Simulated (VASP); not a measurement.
Input of a VASP 6.6.1 run:

INCAR

```
PREC     = Accurate       # precision mode
ENCUT    = 520            # plane-wave cutoff, eV
EDIFF    = 1E-7           # SCF threshold, eV
ISMEAR   = 0              # smearing method
SIGMA    = 0.05           # smearing width, eV
LREAL    = F              # projectors in reciprocal space
LASPH    = T              # aspherical terms in the spheres
NELM     = 100            # most SCF steps
ALGO     = Fast           # electronic algorithm
ISIF     = 2              # what is computed and relaxed
LWAVE    = F              # write WAVECAR
LCHARG   = F              # write CHGCAR
GGA      = PS             # functional
NBANDS   = 17             # bands
```

Contents of KPOINTS:

```
regular mesh
0
Gamma
  10 10 10
```

The input POSCAR:

```
TlF
1.0
    0.0000000000      2.7475000000      3.0400000000
    2.5900000000      0.0000000000      3.0400000000
    2.5900000000      2.7475000000      0.0000000000
Tl F
1 1
Direct
    0.0000000000      0.0000000000      0.0000000000
    0.5000000000      0.5000000000      0.5000000000
```

Potentials or basis: VASP PAW PBE potentials, release 64 (Tl_d, F).

The run is started by

```console
$ cat potpaw_PBE.64/Tl_d/POTCAR potpaw_PBE.64/F/POTCAR > POTCAR
$ mpirun -np 1 vasp_std > vasp.out
```

Estimate the pressure.

0.5 GPa.

What does it give for the band gap on the k mesh?

1.81 eV, direct.

Stress tensor (GPa, compression positive):
```
 3.84  0.00  0.00
 0.00  0.13  0.00
 0.00  0.00 -2.40
```

Caveat: the PAW data sets were made with another functional, which shifts forces and pressure a little; spin-orbit coupling is left out, which as a rule narrows the gap of such compounds by several tenths of an eV. A k mesh can miss the band edges.

Run time: the PBEsol single point behind this (2 atoms in its input) took 2.6 min (wall time) on one MPI rank of Intel Xeon Platinum 8488C (Sapphire Rapids). The host was shared with other jobs, which can slow a run.
